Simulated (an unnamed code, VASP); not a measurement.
**GaN2 in two plane-wave programs**

Aim: how closely do two programs agree when they are given the same cell, functional and k mesh? The two relaxations start from unlike cells of this crystal (the structure described is the unnamed code's start), so only their ends are compared.

Method: plane waves, with VASP 6.6.1 beside it; PBE, in the unnamed code.

The structure was built from a prototype and need not be the compound's stable phase.

## Step 1: The structure

It takes space group Pnnm (No. 58, orthorhombic). The conventional cell has a = 3.869 Å, b = 4.427 Å, c = 2.136 Å, α = 90.00°, β = 90.00°, γ = 90.00°. Ga has 6 N at 1.76 Å nearest. Nearest to N lie 1 N at 1.76 Å and 3 Ga at 1.76 Å. As first built, before any earlier steps moved the atoms or strained the cell (in the runner's words): all Fe replaced by Ga and P replaced by N in the Pnnm structure of FeP2. Farther neighbours and most contacts between anions are not listed.

Coordinates:

```cif
data_structure
_symmetry_space_group_name_H-M 'Pnnm'
_symmetry_Int_Tables_number 58
_cell_length_a 3.8692
_cell_length_b 4.4268
_cell_length_c 2.1362
_cell_angle_alpha 90.000
_cell_angle_beta 90.000
_cell_angle_gamma 90.000
_cell_volume 36.59
loop_
_atom_site_label
_atom_site_type_symbol
_atom_site_symmetry_multiplicity
_atom_site_Wyckoff_symbol
_atom_site_fract_x
_atom_site_fract_y
_atom_site_fract_z
_atom_site_occupancy
Ga1 Ga 2 a 0.00000 0.00000 0.00000 1
N1 N 4 g 0.82900 0.63060 0.00000 1
```

## Step 2: unnamed code: relaxation of cell and atoms, PBE

The unnamed code runs on its default PAW (the set named soft_2) files.

The relaxed volume is the usual yardstick between codes: in a stiff, nearly cubic crystal its relative difference is about their pressure difference at one cell divided by the bulk modulus.

input.yaml reads:

```yaml
crystal:
  lattice:
    - [3.86919219, 0.0, 0.0]
    - [0.0, 4.42681396, 0.0]
    - [0.0, 0.0, 2.13619199]
  atoms:
    - { symbol: Ga, position: [0.0, 0.0, 0.0] }
    - { symbol: Ga, position: [0.5, 0.5, 0.5] }
    - { symbol: "N", position: [0.82900046, 0.63059965, 0.0] }
    - { symbol: "N", position: [0.17099954, 0.36940035, 0.0] }
    - { symbol: "N", position: [0.67099954, 0.13059965, 0.5] }
    - { symbol: "N", position: [0.32900046, 0.86940035, 0.5] }
kpoints:
  mp_grid: { grid: [6, 5, 10] }
scf:
  occupations: { method: fermi_dirac, width: 0.05 }
hamiltonian:
  xc: pbe
  pseudopotentials: { kind: paw }
output:
  forces: true
  stress: true
relax:
  f_tol: 0.02
  max_steps: 50
  cell: {}
```

Command:

```bash
$ dft run input.yaml --threads 2 --pin off --max-ram 5120MiB --backend cpu --events-out ev --progress --plain --runs-dir out
```

Numbers of over 12 decimals in the logs are rounded to 6 here.

Output:

```text
Engine: dft, aarch64-unknown-linux-gnu
Pseudopotentials: kind: paw
Pseudopotential: Ga, paw, valence charge 13, recommended cutoff 420 eV (normal), Ga.paw
Pseudopotential: N, paw, valence charge 5, recommended cutoff 420 eV (normal), N.paw
Functional definition: PBE
  parameter kappa = 0.804
  parameter beta = 0.066725
  exchange = pbe_x(kappa = kappa, mu = beta*pi^2/3)
  correlation = pbe_c(beta = beta)
Crystal: 6 atoms, lattice volume = 36.589 Å³
Basis set: ecut = 420 eV, 753 PW (Γ), exchange–correlation on 54×60×30 points (8 copies of the dense FFT grid, shifted against one another)
Bands: 29, of which v1, the nominal top of the filled ones, is band 23 counted from 1 (22 counted from 0)
Symmetry: 8 space group operations
Space group: Pnnm (ITA 58), of the structure as read, at distance tolerance 3.3e-5 Å
k-points: 72 of 300
Non-local potential: Ga, projectors of the file, l = 0: 2, l = 1: 2, l = 2: 3, l = 3: 1
Non-local potential: N, projectors of the file, l = 0: 2, l = 1: 2, l = 2: 1
PAW form: soft (Blöchl's): semilocal exchange-correlation on the pseudo side does not see the compensation charge
PAW one-centre angular grid: Ga, 590 points (default); XC on 64 Gauss nodes
PAW one-centre angular grid: N, 110 points (default); XC on 64 Gauss nodes
Initial density: superposition of atomic densities (neutral atoms: chi_scale 0, normalization atom), corrected by the library's trained network
Initial wavefunctions: pseudopotential atomic-orbital guess
Functional: x = pbe(κ = 0.804, μ = 0.219515), c = pbe(β = 0.066725)
SCF iter   1: F=—  HF=-9082.837093 eV  |F-HF|=—  |Δ(HF+E_count)|=         —  Δρ=2.17e-2  dr2=8.07e-2  ethr=1.77e-3  ⟨swp⟩=6.7  Hψ=10428  notcnv=0  defer=13
preconditioner: auto → none  [metal: Δε(μ)=0.021 eV  Ē_g=18.078 eV  σ=0.050 eV  W_gap=0.11  n_scr=8 (ndim 8)  ℏωp=41.6 eV  f_vac=0.000  D(μ)=1.27/eV (n_scr^D=8)  sad-step TF]
SCF iter   2: F=—  HF=-9082.818535 eV  |F-HF|=—  |Δ(HF+E_count)|=   1.86e-2  Δρ=1.04e-2  dr2=1.94e-2  ethr=1.76e-4  ⟨swp⟩=2.7  Hψ=4288  notcnv=0  defer=104
SCF iter   3: F=—  HF=-9082.810403 eV  |F-HF|=—  |Δ(HF+E_count)|=   8.13e-3  Δρ=3.17e-3  dr2=1.88e-3  ethr=4.22e-5  ⟨swp⟩=2.0  Hψ=3803  notcnv=0  defer=104
SCF iter   4: F=—  HF=-9082.809178 eV  |F-HF|=—  |Δ(HF+E_count)|=   1.22e-3  Δρ=6.09e-4  dr2=3.50e-5  ethr=4.08e-6  ⟨swp⟩=2.0  Hψ=3820  notcnv=0  defer=104
SCF iter   5: F=—  HF=-9082.809343 eV  |F-HF|=—  |Δ(HF+E_count)|=   1.65e-4  Δρ=1.20e-4  dr2=2.80e-6  ethr=7.62e-8  ⟨swp⟩=2.1  Hψ=3595  notcnv=0  defer=104
SCF iter   6: F=—  HF=-9082.809300 eV  |F-HF|=—  |Δ(HF+E_count)|=   4.30e-5  Δρ=3.29e-5  dr2=3.33e-7  ethr=6.08e-9  ⟨swp⟩=2.0  Hψ=3628  notcnv=0  defer=104
SCF iter   7: F=-9082.809300 eV  HF=-9082.809300 eV  |F-HF|=2.75e-10  |Δ(HF+E_count)|=   1.10e-7  Δρ=3.57e-6  dr2=1.35e-9  ethr=2.17e-10  ⟨swp⟩=5.2  Hψ=8269  notcnv=0
SCF 1 converged in 7 iterations: F = -9082.809300 eV  dr2 = 1.35e-9
  greatest PAW one-centre occupation: 0.998 electrons in one spin orbital (limit 2), on the Ga atom at site 0 (counted from 0), in its partial waves of l = 2
relax step   1: F+E_penalty+E_count = -9082.80930003 eV  Δ(F+E_penalty+E_count) = +0.000e0 eV  max|allowed force component| = 8.294e0 eV/Å  Δτ_max = 0.0000 Å  P = +238.405 GPa  Ω = 36.589 Å³  (7 SCF iters, dr2 threshold 1.00e-7 eV, accepted)
[...]
relax step  21: F+E_penalty+E_count = -9100.42733825 eV  Δ(F+E_penalty+E_count) = -1.695e-3 eV  max|allowed force component| = 6.126e-3 eV/Å  Δτ_max = 0.0000 Å  P = +0.009 GPa  Ω = 57.569 Å³  stress off target by 9.61e-2 GPa  SCF on the basis re-selected at this cell (its energy is not comparable with the rows above)  (6 SCF iters)
[...]
relax step  22: F+E_penalty+E_count = -9100.42730077 eV  Δ(F+E_penalty+E_count) = +3.749e-5 eV  max|allowed force component| = 1.783e-4 eV/Å  Δτ_max = 0.0003 Å  P = -0.005 GPa  Ω = 57.578 Å³  energy of the carried Pulay correction = -5.032e-5 eV  (6 SCF iters, dr2 threshold 2.31e-8 eV, accepted)
[...]
relax step  23: F+E_penalty+E_count = -9100.42730385 eV  Δ(F+E_penalty+E_count) = -3.082e-6 eV  max|allowed force component| = 1.745e-4 eV/Å  Δτ_max = 0.0000 Å  P = -0.005 GPa  Ω = 57.578 Å³  stress off target by 6.73e-3 GPa  SCF on the basis re-selected at this cell (its energy is not comparable with the rows above)  (7 SCF iters)
basis re-selected at this cell: Δ(F+E_penalty+E_count) = -3.082e-6 eV, ΔP = +0.000 GPa vs the last step (what re-selecting the basis moved, of the pressure what is left beyond the Pulay correction that the steps carried, after the strain that the cell walked since its last selection, with what the two solves' SCF thresholds leave and, on support functions, any second-order correction that the steps lacked; it is no m [...]
SCF converged after 7 iterations
Free energy (F): -9100.427304 eV
Harris-Foulkes:  -9100.427304 eV  (|F-HF|=1.82e-12)
Internal energy: -9100.411823 eV  (E = F + TS)
E sigma→0 (E₀):  -9100.419564 eV
Entropy (-TS):   -0.015481 eV (-2.580 meV/atom)
Fermi energy:    11.257028 eV
--- Per-component energies (eV) ---
  E_band       = 6.267432
  E_kinetic    = 751.826579
  E_local      = -4083.195076  (includes V_loc(G=0)·N_el)
  E_nonlocal   = 1041.818725
  E_hartree    = 1813.715034
  E_xc         = -374.526064
  E_vxc        = -416.819663  (∫ρ·V_xc dr)
  E_paw        = -4495.835695  (= ΣΔE_a)
  E_vpaw       = -914.793199  (= ΣTr[D̂ρ^β])
  E_aug_tail   = -0.000004  (compensation charges beyond the density's cutoff)
  E_ewald      = -3754.215324
  E_smearing   = -0.015481  (= −TS)
  E_closure    = -0.000000  (closes the sum)
  Σ components = -9100.427304   (vs F -9100.427304, Δ=0.00e0)
--- Forces (eV/Å), atoms counted from 1 ---
  atom   1  Ga    -0.00000000     0.00000000     0.00000000
  atom   2  Ga    -0.00000000     0.00000000     0.00000000
  atom   3  N     -0.00015230    -0.00017453    -0.00000000
  atom   4  N      0.00015230     0.00017453     0.00000000
  atom   5  N      0.00015230    -0.00017453     0.00000000
  atom   6  N     -0.00015230     0.00017453    -0.00000000
  max |Σ_I F_I| component: 6.94e-18 eV/Å
--- Stress (GPa, compression-positive) ---
       -0.006729       0.000000      -0.000000
        0.000000      -0.004609      -0.000000
       -0.000000      -0.000000      -0.002702
  P = ⅓ Tr σ = -0.0047 GPa (-0.047 kbar)
--- Relaxed structure (19 steps of the walk, 18 accepted, 4 SCFs on fresh bases) ---
  F+E_penalty+E_count = -9100.42730385 eV   max|allowed force component| = 1.745e-4 eV/Å   (the final SCF, on the basis selected at the relaxed cell)
  cell:  # Å, volume = 57.5783 Å³
    - [3.963247, 0.0, 0.0]
    - [0.0, 4.863887, 0.0]
    - [0.0, 0.0, 2.986927]
  atoms:
    - { symbol: Ga, position: [6.304817047850973e-19, 0, 0.0] }
    - { symbol: Ga, position: [0.5, 0.500000, 0.500000] }
    - { symbol: N, position: [0.867899, 0.584729, 0.0] }
    - { symbol: N, position: [0.132101, 0.415271, 0.0] }
    - { symbol: N, position: [0.632101, 0.084729, 0.500000] }
    - { symbol: N, position: [0.367899, 0.915271, 0.500000] }
```

Run time: 61 s. Hardware: 2 threads of Arm Neoverse V2, shared host; peak memory 0.39 GiB.

## Step 3: VASP: relaxation of cell and atoms, PBE

Its own start cell and the same functional, mesh and smearing now go to VASP, with its own data sets.

Lines of VASP's logs that name or quote its potential files are left out.

INCAR reads:

```
SYSTEM = GaN2
PREC = Accurate
ENCUT = 600
EDIFF = 1E-07
NELM = 120
ISMEAR = -1
SIGMA = 0.05
LREAL = .FALSE.
ALGO = Normal
GGA = PE
NBANDS = 29
LORBIT = 11
LWAVE = .FALSE.
LCHARG = .FALSE.
ISIF = 3
IBRION = 2
NSW = 80
EDIFFG = -0.005
LASPH = .TRUE.
GGA_COMPAT = .FALSE.
NELMIN = 4
KPAR = 2
```

POSCAR reads:

```
GaN2
1.0
    4.0092924877      0.0000000000      0.0000000000
    0.0000000000      4.8660857967      0.0000000000
    0.0000000000      0.0000000000      2.8704991385
Ga N
2 4
Direct
    0.0000000000      0.0000000000      0.0000000000
    0.5000000000      0.5000000000      0.5000000000
    0.8709326967      0.5862565408      0.0000000000
    0.1290673033      0.4137434592      0.0000000000
    0.6290673033      0.0862565408      0.5000000000
    0.3709326967      0.9137434592      0.5000000000
```

KPOINTS reads:

```
Automatic mesh
0
Gamma
6 5 10
0 0 0
```

The projector-augmented-wave data sets are Ga_d and N (PBE family, release 64).

Command:

```bash
$ mpirun -np 2 vasp_std
```

Output:

```text
[banner, memory and clock lines left out]
running    2 mpi-ranks, on    1 nodes
 distrk:  each k-point on    1 cores,    2 groups
 distr:  one band on    1 cores,    1 groups

 POSCAR found type information on POSCAR GaN
 POSCAR found :  2 types and       6 ions
 LDA part: xc-table for (Slater+PW92), standard interpolation
 POSCAR, INCAR and KPOINTS ok, starting setup
 FFT: planning ... GRIDC
 FFT: planning ... GRID_SOFT
 FFT: planning ... GRID
 WAVECAR not read
 entering main loop
       N       E                     dE             d eps       ncg     rms          rms(c)
DAV:   1     0.460806995433E+03    0.46081E+03   -0.24802E+04  4801   0.304E+03
DAV:   2     0.256387748198E+02   -0.43517E+03   -0.41569E+03  4477   0.638E+02
DAV:   3    -0.370691434808E+02   -0.62708E+02   -0.60871E+02  4987   0.187E+02
DAV:   4    -0.401569460936E+02   -0.30878E+01   -0.30433E+01  5481   0.431E+01
DAV:   5    -0.402378912540E+02   -0.80945E-01   -0.80742E-01  5225   0.656E+00    0.102E+01
DAV:   6    -0.376002628974E+02    0.26376E+01   -0.66844E+00  6657   0.482E+01    0.422E+00
DAV:   7    -0.375990765996E+02    0.11863E-02   -0.12701E+00  4945   0.793E+00    0.257E+00
DAV:   8    -0.376037010554E+02   -0.46245E-02   -0.11039E-01  6343   0.528E+00    0.417E-01
DAV:   9    -0.376022545041E+02    0.14466E-02   -0.29907E-02  6790   0.336E+00    0.164E-01
DAV:  10    -0.376023131602E+02   -0.58656E-04   -0.28881E-03  5884   0.546E-01    0.461E-02
DAV:  11    -0.376024033705E+02   -0.90210E-04   -0.31348E-04  6654   0.177E-01    0.335E-02
DAV:  12    -0.376023950108E+02    0.83597E-05   -0.47433E-05  4848   0.598E-02    0.108E-02
DAV:  13    -0.376023967618E+02   -0.17510E-05   -0.72067E-06  5838   0.177E-02    0.189E-03
DAV:  14    -0.376023966418E+02    0.11998E-06   -0.45666E-07  5012   0.140E-02    0.165E-03
DAV:  15    -0.376023965804E+02    0.61423E-07   -0.11111E-07  3143   0.517E-03
   1 F= -.37602397E+02 E0= -.37596774E+02  d E =-.376024E+02
[... from here on, the cycles between the ionic steps are left out ...]
   2 F= -.37648247E+02 E0= -.37641788E+02  d E =-.458508E-01
   3 F= -.37649156E+02 E0= -.37642489E+02  d E =-.467592E-01
   4 F= -.37656379E+02 E0= -.37648894E+02  d E =-.722343E-02
   5 F= -.37657081E+02 E0= -.37649794E+02  d E =-.792524E-02
   6 F= -.37662103E+02 E0= -.37654345E+02  d E =-.502156E-02
   7 F= -.37662106E+02 E0= -.37654334E+02  d E =-.502466E-02
   8 F= -.37662441E+02 E0= -.37654669E+02  d E =-.335356E-03
   9 F= -.37662747E+02 E0= -.37654971E+02  d E =-.641293E-03
 curvature:  -0.66 expect dE=-0.258E-04 dE for cont linesearch -0.175E-04
 ZBRENT: interpolating
 opt :   1.3968  next Energy=   -37.662769 (dE=-0.663E-03)
 bond charge predicted
       N       E                     dE             d eps       ncg     rms          rms(c)
DAV:   1    -0.376628718657E+02   -0.12484E-03   -0.84433E-03  4456   0.684E-01    0.698E-02
DAV:   2    -0.376628127521E+02    0.59114E-04   -0.44195E-04  5069   0.280E-01    0.402E-02
DAV:   3    -0.376627689805E+02    0.43772E-04   -0.87097E-05  5870   0.113E-01    0.774E-03
DAV:   4    -0.376627692880E+02   -0.30741E-06   -0.16872E-05  4752   0.405E-02    0.439E-03
DAV:   5    -0.376627690394E+02    0.24857E-06   -0.22099E-06  5467   0.123E-02    0.153E-03
DAV:   6    -0.376627690562E+02   -0.16812E-07   -0.11611E-07  2945   0.432E-03
  10 F= -.37662769E+02 E0= -.37654994E+02  d E =-.663333E-03
 curvature:  -0.81 expect dE=-0.704E-05 dE for cont linesearch -0.322E-10
 trial: gam= 0.00784 g(F)=  0.286E-05 g(S)=  0.584E-05 ort =-0.209E-06 (trialstep = 0.609E+00)
 search vector abs. value=  0.876E-05
 reached required accuracy - stopping structural energy minimisation
```

Hardware: 2 MPI ranks of Intel Xeon Platinum 8375C at 2.90GHz (Ice Lake), shared host.

OUTCAR, selected parts (step 3):

```text
ion  position               nearest neighbor table
   1  0.000  0.000  0.000-   3 2.08   4 2.08   5 2.11   6 2.11   5 2.11   6 2.11
   2  0.500  0.500  0.500-   5 2.08   6 2.08   3 2.11   4 2.11   3 2.11   4 2.11
   3  0.871  0.586  0.000-   4 1.33   1 2.08   2 2.11   2 2.11
   4  0.129  0.414  0.000-   3 1.33   1 2.08   2 2.11   2 2.11
   5  0.629  0.086  0.500-   6 1.33   2 2.08   1 2.11   1 2.11
   6  0.371  0.914  0.500-   5 1.33   2 2.08   1 2.11   1 2.11

  LATTYP: Found a simple orthorhombic cell.
 ALAT       =     2.8704991385
 B/A-ratio  =     1.3967231113
 C/A-ratio  =     1.6952054545

 Subroutine GETGRP returns: Found  8 space group operations
 (whereof  4 operations were pure point group operations)

The static configuration has the point symmetry C_2h.
 The point group associated with its full space group is D_2h.

 Found     72 irreducible k-points:

   k-points           NKPTS =     72   k-points in BZ     NKDIM =     72   number of bands    NBANDS=     29

   dimension x,y,z NGX =    32 NGY =   40 NGZ =   24
   dimension x,y,z NGXF=    64 NGYF=   80 NGZF=   48

   ENCUT  =  600.0 eV  44.10 Ry    6.64 a.u.   8.01  9.72  5.73*2*pi/ulx,y,z

   NELECT =      46.0000    total number of electrons

 k-points in reciprocal lattice and weights: Automatic mesh
   0.00000000  0.00000000  0.00000000       0.003
   0.16666667  0.00000000  0.00000000       0.007
   0.33333333  0.00000000  0.00000000       0.007
   0.50000000  0.00000000  0.00000000       0.003
   0.00000000  0.20000000  0.00000000       0.007
   0.16666667  0.20000000  0.00000000       0.013
   0.33333333  0.20000000  0.00000000       0.013
   0.50000000  0.20000000  0.00000000       0.007
   0.00000000  0.40000000  0.00000000       0.007
[...]
0.33333333  0.40000000  0.50000000       0.013
   0.50000000  0.40000000  0.50000000       0.007

 average (electrostatic) potential at core
       1 -63.2257       2 -63.2257       3 -63.0412       4 -63.0412       5 -63.0412
       6 -63.0412

 E-fermi :   7.0134

 k-point     1 :       0.0000    0.0000    0.0000
  band No.  band energies     occupation
    ...
     17       0.0145      2.00000
     18       1.3140      2.00000
     19       1.5841      2.00000
     20       2.6438      2.00000
     21       2.9077      2.00000
     22       7.8006      0.00000
     23       8.3076      0.00000
     24       8.4615      0.00000
     25      10.8932      0.00000
     26      12.6498      0.00000
    ...

 k-point     2 :       0.1667    0.0000    0.0000
  band No.  band energies     occupation
    ...
     17       0.6295      2.00000
     18       0.6561      2.00000
     19       1.7668      2.00000
     20       2.9649      2.00000
     21       3.3202      2.00000
     22       7.8049      0.00000
     23       8.1340      0.00000
     24       8.1509      0.00000
     25      10.5058      0.00000
     26      12.6236      0.00000
    ...

 k-point     3 :       0.3333    0.0000    0.0000
  band No.  band energies     occupation
    ...
     17       1.4447      2.00000
     18       1.6329      2.00000
     19       2.2387      2.00000
     20       3.0059      2.00000
     21       4.4770      2.00000
     22       7.3845      0.00119
     23       7.5979      0.00002
     24       7.7276      0.00000
     25      10.1348      0.00000
     26      12.2402      0.00000
    ...

  Total       -0.0161662      0.0022753     -0.0214413      0.0000000      0.0000000      0.0000000
  in kB       -0.4494809      0.0632613     -0.5961495      0.0000000      0.0000000      0.0000000
  external PRESSURE =      -0.3274564 kB  Pullay stress =       0.0000000 kB

  energy-cutoff  :      600.00
  volume of cell :       57.62
      direct lattice vectors                 reciprocal lattice vectors
     3.965081139  0.000000000  0.000000000     0.252201649 -0.000000000  0.000000000
     0.000000000  4.863559299  0.000000000    -0.000000000  0.205610735  0.000000000
     0.000000000  0.000000000  2.988135033     0.000000000  0.000000000  0.334656898

 POSITION                                       TOTAL-FORCE (eV/Angst)
 -----------------------------------------------------------------------------------
      0.00000      0.00000      0.00000        -0.000000      0.000000      0.000000
      1.98254      2.43178      1.49407         0.000000      0.000000      0.000000
      3.44059      2.84447      0.00000        -0.000289      0.003838     -0.000000
      0.52449      2.01908      0.00000         0.000289     -0.003838      0.000000
      2.50703      0.41269      1.49407         0.000289      0.003838      0.000000
      1.45805      4.45086      1.49407        -0.000289     -0.003838      0.000000
 -----------------------------------------------------------------------------------
    total drift:                                0.000000     -0.000000     -0.000000

  FREE ENERGIE OF THE ION-ELECTRON SYSTEM (eV)
  ---------------------------------------------------
  free  energy   TOTEN  =       -37.6627690562 eV

  energy  without entropy=      -37.6472181895  energy(sigma->0) =      -37.65499362

 reached required accuracy - stopping structural energy minimisation

 total charge
# of ion       s       p       d       tot
------------------------------------------
    1        0.783   0.744  10.136  11.664
    2        0.783   0.744  10.136  11.664
    3        1.248   2.486   0.000   3.733
    4        1.248   2.486   0.000   3.733
    5        1.248   2.486   0.000   3.733
    6        1.248   2.486   0.000   3.733
--------------------------------------------------
tot          6.557  11.431  20.273  38.261

[... 3 further parts left out ...]
```

CONTCAR:

```
GaN2
   1.00000000000000
     3.9650811388617893    0.0000000000000000    0.0000000000000000
     0.0000000000000000    4.8635592988757370    0.0000000000000000
     0.0000000000000000    0.0000000000000000    2.9881350333234922
  Ga              N
     2     4
Direct
     0.0000000000000000    0.0000000000000000    0.0000000000000000
     0.5000000000000000    0.5000000000000000    0.5000000000000000
     0.8677220792333257    0.5848545215753659    0.0000000000000000
     0.1322779207666744    0.4151454784246342    0.0000000000000000
     0.6322779207666743    0.0848545215753658    0.5000000000000000
     0.3677220792333256    0.9151454784246341    0.5000000000000000
```

## Step 4: Comparison

Known differences besides the potentials themselves: the cutoff is 420 eV in the unnamed code and 600 eV in VASP; the unnamed code adds a Pulay correction to the stress that steers its cell, VASP none. Total energies have different zeros and are not compared.

The two programs side by side:

| quantity | unnamed code | VASP | difference |
| --- | --- | --- | --- |
| volume (Å³) | 57.58 | 57.62 | -0.08 % |
| edge a after relaxation, in the typed setting (Å) | 3.963 | 3.965 | -0.05 % |
| edge b after relaxation, in the typed setting (Å) | 4.864 | 4.864 | +0.01 % |
| edge c after relaxation, in the typed setting (Å) | 2.987 | 2.988 | -0.04 % |

## Step 5: Outcome

| Property | Result |
| --- | --- |
| difference in volume (relaxation of cell and atoms, PBE) | -0.080 % |

What this shows: The difference in volume is -0.080 % (relaxation of cell and atoms, PBE), within the 1.2 % picked in this series as the mark of a large difference, as far as the stopping tolerances let one tell. Such differences can come from data sets, numerical settings and the points named under the comparisons, not from the functional's error against experiment.

[Lines on the potential files, build, host, timing and source positions are cut from VASP's logs without a mark.]

[Logs are printed without paths, hosts, clocks, repeated set-up lines and the standing remarks that a program may print on its own settings, such as how far it seeks lower states.]

[Hosts, paths, dates, database ids (printed as entryN), source tags and the programs' standing remarks are cut or masked in the printed files.]

[VASP runs that did not converge can be left out without a line of their own.]
